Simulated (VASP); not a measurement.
# WCl5 (F-43m) in VASP: relaxation of cell and atoms with PBE

Aim: the relaxation of cell and atoms of WCl5 with PBE.

All numbers are computed with VASP 6.6.1; they aren't measurements. Logs are shortened: lines on timing, memory, paths and dates and some standing lists are left out, and cuts for length are marked.

**1. The cell of the first run**

It takes space group F-43m (No. 216, cubic). The conventional cell has a = 8.457 Å, b = 8.457 Å, c = 8.457 Å, α = 90.00°, β = 90.00°, γ = 90.00°. W (site symmetry -43m) has 16 Cl at 3.51 to 3.66 Å within 4.6 Å. Within 4.6 Å of Cl (site symmetry -43m) lie 12 Cl at 3.50 Å and 4 W at 3.66 Å. Within 3.9 Å of Cl (site symmetry 3m) lie 9 Cl at 2.97 to 3.50 Å and 3 W at 3.51 Å.

The cell was generated, and may not be a known phase.

**2. Relaxation of cell and atoms, PBE**

INCAR

```
SYSTEM = WCl5
PREC = Accurate
ENCUT = 500
EDIFF = 1E-7
ISMEAR = 0
SIGMA = 0.15
LREAL = .False.
LASPH = .True.
NELM = 120
ALGO = Normal
ISIF = 3
LWAVE = .False.
LCHARG = .False.
GGA = PE
IBRION = 2
NSW = 36
EDIFFG = -0.08
GGA_COMPAT = .False.
NELMIN = 4
```

KPOINTS

```
regular mesh
0
Gamma
  3 3 3
  0 0 0
```

POSCAR

```
WCl5
1.0
    0.0000000000      4.2285818700      4.2285818700
    4.2285818700      0.0000000000      4.2285818700
    4.2285818700      4.2285818700      0.0000000000
W Cl
1 5
Direct
    0.0000000000      0.0000000000      0.0000000000
    0.7500000000      0.7500000000      0.7500000000
    0.3759736600      0.3759736600      0.8720790100
    0.3759736600      0.8720790100      0.3759736600
    0.3759736600      0.3759736600      0.3759736600
    0.8720790100      0.3759736600      0.3759736600
```

Potentials or basis: VASP PAW PBE potentials, release 64 (W_sv, Cl).

Started as:

```sh
cat potpaw_PBE.64/W_sv/POTCAR potpaw_PBE.64/Cl/POTCAR > POTCAR
mpirun -np 1 vasp_std > vasp.out
```

OUTCAR:

```text
SYSTEM = WCl5
   PREC = Accurate
   ENCUT = 500
   EDIFF = 1E-7
   ISMEAR = 0
   LREAL = .False.
   LASPH = .True.
   NELM = 120
   ISIF = 3
   GGA = PE
   IBRION = 2
   NSW = 36
   EDIFFG = -0.08
   NELMIN = 4

 ion  position               nearest neighbor table
   1  0.000  0.000  0.000-
   2  0.750  0.750  0.750-
   3  0.376  0.376  0.872-
   4  0.376  0.872  0.376-
   5  0.376  0.376  0.376-
   6  0.872  0.376  0.376-

  LATTYP: Found a face centered cubic cell.
 ALAT       =     8.4571637400

  Lattice vectors:

 A1 = (   0.0000000000,   4.2285818700,   4.2285818700)
 A2 = (   4.2285818700,   0.0000000000,   4.2285818700)
 A3 = (   4.2285818700,   4.2285818700,   0.0000000000)

Analysis of symmetry for initial positions (statically):
=====================================================================
 Subroutine PRICEL returns:
 Original cell was already a primitive cell.

 Routine SETGRP: Setting up the symmetry group for a
 face centered cubic supercell.

 Subroutine GETGRP returns: Found 24 space group operations
 (whereof 24 operations were pure point group operations)
 out of a pool of 48 trial point group operations.

The static configuration has the point symmetry T_d .

Analysis of symmetry for dynamics (positions and initial velocities):
=====================================================================
 Subroutine PRICEL returns:
 Original cell was already a primitive cell.

 Routine SETGRP: Setting up the symmetry group for a
 face centered cubic supercell.

 Subroutine GETGRP returns: Found 24 space group operations
 (whereof 24 operations were pure point group operations)
 out of a pool of 48 trial point group operations.

The dynamic configuration has the point symmetry T_d .

 Subroutine INISYM returns: Found 24 space group operations
 (whereof 24 operations are pure point group operations),
 and found     1 'primitive' translations

----------------------------------------------------------------------------------------

                                     Primitive cell

  volume of cell :     151.2217

  direct lattice vectors                    reciprocal lattice vectors
     0.000000000  4.228581870  4.228581870    -0.118242951  0.118242951  0.118242951
     4.228581870  0.000000000  4.228581870     0.118242951 -0.118242951  0.118242951
     4.228581870  4.228581870  0.000000000     0.118242951  0.118242951 -0.118242951

  length of vectors
     5.980117830  5.980117830  5.980117830     0.204802799  0.204802799  0.204802799

  position of ions in fractional coordinates (direct lattice)
     0.000000000  0.000000000  0.000000000
     0.750000000  0.750000000  0.750000000
     0.375973660  0.375973660  0.872079010
     0.375973660  0.872079010  0.375973660
     0.375973660  0.375973660  0.375973660
     0.872079010  0.375973660  0.375973660

  ion indices of the primitive-cell ions
   primitive index   ion index
                 1           1
                 2           2
                 3           3
                 4           4
                 5           5
                 6           6

----------------------------------------------------------------------------------------

 KPOINTS: regular mesh

Automatic generation of k-mesh.
 Grid dimensions read from file:
 generate k-points for:    3    3    3

 Generating k-lattice:

  Cartesian coordinates                     Fractional coordinates (reciprocal lattice)
    -0.039414317  0.039414317  0.039414317     0.333333333  0.000000000  0.000000000
     0.039414317 -0.039414317  0.039414317     0.000000000  0.333333333  0.000000000
     0.039414317  0.039414317 -0.039414317     0.000000000  0.000000000  0.333333333

  Length of vectors
     0.068267600  0.068267600  0.068267600

  Shift w.r.t. Gamma in fractional coordinates (k-lattice)
     0.000000000  0.000000000  0.000000000

 Subroutine IBZKPT returns following result:
 ===========================================

 Found      4 irreducible k-points:

 Following reciprocal coordinates:
            Coordinates               Weight
  0.000000  0.000000  0.000000      1.000000
  0.333333  0.000000  0.000000      8.000000
  0.333333  0.333333  0.000000      6.000000
 -0.333333  0.333333  0.000000     12.000000
   k-points           NKPTS =      4   k-points in BZ     NKDIM =      4   number of bands    NBANDS=     29
   number of dos      NEDOS =    301   number of ions     NIONS =      6
   total plane-waves  NPLWV = 110592
   dimension x,y,z NGX =    48 NGY =   48 NGZ =   48
   dimension x,y,z NGXF=    96 NGYF=   96 NGZF=   96
   ions per type =               1   5
   NGX,Y,Z   is equivalent  to a cutoff of  13.34, 13.34, 13.34 a.u.
   NGXF,Y,Z  is equivalent  to a cutoff of  26.69, 26.69, 26.69 a.u.
 SYSTEM =  WCl5
   PREC   = accura    normal or accurate (medium, high low for compatibility)
   ISTART =      0    job   : 0-new  1-cont  2-samecut
   ICHARG =      2    charge: 1-file 2-atom 10-const
   ISPIN  =      1    spin polarized calculation?
   LNONCOLLINEAR =      F non collinear calculations
   LSORBIT =      F    spin-orbit coupling
   LASPH  =      T    aspherical Exc in radial PAW
   ENCUT  =  500.0 eV  36.75 Ry    6.06 a.u.  10.90 10.90 10.90*2*pi/ulx,y,z
   NELM   =    120;   NELMIN=  4; NELMDL= -5     # of ELM steps
   EDIFF  = 0.1E-06   stopping-criterion for ELM
   LREAL  =      F    real-space projection
   EDIFFG = -.8E-01   stopping-criterion for IOM
   NSW    =     36    number of steps for IOM
   IBRION =      2    ionic relax: 0-MD 1-quasi-New 2-CG
   NFREE  =      1    steps in history (QN), initial steepest desc. (CG)
   ISIF   =      3    stress and relaxation
   ISYM   =      2    0-nonsym 1-usesym 2-fastsym
   POTIM  = 0.5000    time-step for ionic-motion
   TEBEG  =    0.0;   TEEND  =   0.0 temperature during run
   PSTRESS=    0.0 pullay stress
   NELECT =      49.0000    total number of electrons
   NUPDOWN=      -1.0000    fix difference up-down
   EMIN   =  10.00;   EMAX   =-10.00  energy-range for DOS
   EFERMI =   0.00;   METHOD = LEGACY
   ISMEAR =     0;   SIGMA  =   0.15  broadening in eV -4-tet -1-fermi 0-gaus
   EFERMI_NEDOS =   21; number of points for ismear=-14 and -15
   IALGO  =     38    algorithm
   IMIX   =      4    mixing-type and parameters
     AMIX     =   0.40;   BMIX     =  1.00
     AMIX_MAG =   1.60;   BMIX_MAG =  1.00
  volume/ion in A,a.u.               =      25.20       170.08
  Fermi-wavevector in a.u.,A,eV,Ry     =   1.124438  2.124879 17.202668  1.264360
  Thomas-Fermi vector in A             =   2.261110
   LORBIT       =      0    0 simple, 1 ext, 2 COOP (PROOUT), +10 PAW based schemes
   GGA     = PE    functional components
   LHFCALC =     F    Hartree Fock is set to
   AEXX    =    0.0000 exact exchange contribution
   IVDW    =     0    specifies the selected vdW correction
   LEPSILON=     F    determine dielectric tensor
   LRPA    =     F    only Hartree local field effects (RPA)
 conjugate gradient relaxation of ions
 non-spin polarized calculation
 Gauss-broadening in eV      SIGMA  =   0.15
  energy-cutoff  :      500.00
  volume of cell :      151.22
 maximum number of plane-waves:      3856
 NGX is ok and might be reduce to    48
   NGX = 21   NGY = 21   NGZ = 21

--------------------------------------- Ionic step        1  -------------------------------------------

 number of electron      49.0000000 magnetization

 Free energy of the ion-electron system (eV)
  ---------------------------------------------------
  ext. energy  EPLUGINS =         0.00000000
  ---------------------------------------------------
  free energy    TOTEN  =       -12.75859195 eV

  energy without entropy =      -12.55211501  energy(sigma->0) =      -12.65535348

------------------------ aborting loop because EDIFF is reached ----------------------------------------

  FORCE on cell =-STRESS in cart. coord.  units (eV):
  Direction    XX          YY          ZZ          XY          YZ          ZX
  --------------------------------------------------------------------------------------
  -------------------------------------------------------------------------------------
  Total       -6.6204953     -6.6204953     -6.6204953     -0.0000000      0.0000000     -0.0000000
  in kB      -70.1434039    -70.1434039    -70.1434039     -0.0000000      0.0000000     -0.0000000
  external PRESSURE =     -70.1434039 kB  Pullay stress =       0.0000000 kB
[... 25 lines left out ...]
  energy  without entropy=      -12.5521150117  energy(sigma->0) =      -12.65535348

--------------------------------------- Ionic step        2  -------------------------------------------

 number of electron      49.0000002 magnetization

 E-fermi :   3.7113     XC(G=0):  -9.9536

 val. band max:        3.6739648390   @ k =   0.3333   0.3333   0.0000
 cond. band min:       3.8250156701   @ k =  -0.3333   0.3333   0.0000
 fundamental gap:      0.1510508311
 Fermi energy:         3.7113317912

 k-point     1 :       0.0000    0.0000    0.0000
  band No.  band energies     occupation
      1     -71.7554      2.00000
      2     -35.8169      2.00000
      3     -35.8169      2.00000
      4     -35.8169      2.00000
      5     -12.5789      2.00000
      6     -10.2859      2.00000
[... 234 lines left out ...]
  energy  without entropy=      -13.5129172966  energy(sigma->0) =      -13.58530106

--------------------------------------- Ionic step        5  -------------------------------------------

 number of electron      49.0000000 magnetization

 Free energy of the ion-electron system (eV)
  ---------------------------------------------------
  ext. energy  EPLUGINS =         0.00000000
  ---------------------------------------------------
  free energy    TOTEN  =       -13.65848105 eV

  energy without entropy =      -13.51265463  energy(sigma->0) =      -13.58556784

 E-fermi :   4.6464     XC(G=0): -10.3221

 val. band max:        4.6044792408   @ k =   0.3333   0.3333   0.0000
 cond. band min:       4.7763937590   @ k =  -0.3333   0.3333   0.0000
 fundamental gap:      0.1719145182
 Fermi energy:         4.6463656215

 k-point     1 :       0.0000    0.0000    0.0000
  band No.  band energies     occupation
      1     -70.8204      2.00000
      2     -34.8838      2.00000
      3     -34.8838      2.00000
      4     -34.8838      2.00000
      5     -12.2476      2.00000
      6      -9.5665      2.00000
[... 150 lines left out ...]
  FREE ENERGIE OF THE ION-ELECTRON SYSTEM (eV)
  ---------------------------------------------------
  free  energy   TOTEN  =       -13.6584810527 eV

  energy  without entropy=      -13.5126546302  energy(sigma->0) =      -13.58556784

 reached required accuracy - stopping structural energy minimisation
```

Wall time 3.1 min (1 thread of Intel Xeon (Emerald Rapids), shared host); peak memory 0.33 GiB.

What came out:

| Item | Value |
| --- | --- |
| Free energy | -13.6585 eV |
| Relaxed volume | 19.86 Å³/atom |
| Relaxed cell | a = 5.523 Å, b = 5.523 Å, c = 5.523 Å, α = 60.00°, β = 60.00°, γ = 60.00° |
| Space group after relaxing (to 0.1 Å) | F-43m (No. 216) |
| Energy gained by relaxing | 150.0 meV/atom |
| Ionic steps | 5 |
| Pressure after relaxing | 0.1 GPa |
| Largest force after relaxing | 0.004 eV/Å |
| Band gap on the k mesh | zero (an odd number of electrons rules out a gap without spin polarisation) |

Forces on the atoms (eV/Å):
```
W    0.000  0.000  0.000
Cl   0.000  0.000  0.000
Cl   0.002  0.002 -0.002
Cl   0.002 -0.002  0.002
Cl  -0.002 -0.002 -0.002
Cl  -0.002  0.002  0.002
```

Step by step:
```
step  energy change (eV)  largest force (eV/Å)  pressure (GPa)  volume (Å³)
   1              0.0000                0.2084           -7.01       151.22
   2             -0.7976                0.1466           -3.27       128.34
   3             -0.8981                0.0915           -0.34       120.04
   4             -0.8991                0.0837            0.07       119.09
   5             -0.8999                0.0037            0.06       119.13
```

Final structure:
```yaml
crystal:
  lattice:
    - [0.00000, 3.90541, 3.90541]
    - [3.90541, 0.00000, 3.90541]
    - [3.90541, 3.90541, 0.00000]
  atoms:
    - { symbol: W, position: [0.00000, 0.00000, 0.00000] }
    - { symbol: Cl, position: [0.75000, 0.75000, 0.75000] }
    - { symbol: Cl, position: [0.37464, 0.37464, 0.87608] }
    - { symbol: Cl, position: [0.37464, 0.87608, 0.37464] }
    - { symbol: Cl, position: [0.37464, 0.37464, 0.37464] }
    - { symbol: Cl, position: [0.87608, 0.37464, 0.37464] }
```

Levels at points of the mesh, in eV from the Fermi level:
```
           k point  band 23  band 24  band 25  band 26  band 27  band 28
(0.00, 0.00, 0.00)     0.19     0.19     0.19     0.51     0.51     0.54
```

Caveat: the k points lie up to 0.46 Å⁻¹ apart in the final cell, too coarse for converged energies and pressures of a metal; the volume moved by over 15 % at a fixed basis, so the end points are rough; spin-orbit coupling is left out, which moves the levels of the heavy elements; an odd number of electrons without spin polarisation forces a metal; a magnetic or distorted state may lie lower.

The gap in the log of VASP goes by the Fermi energy; the results here count the filled bands.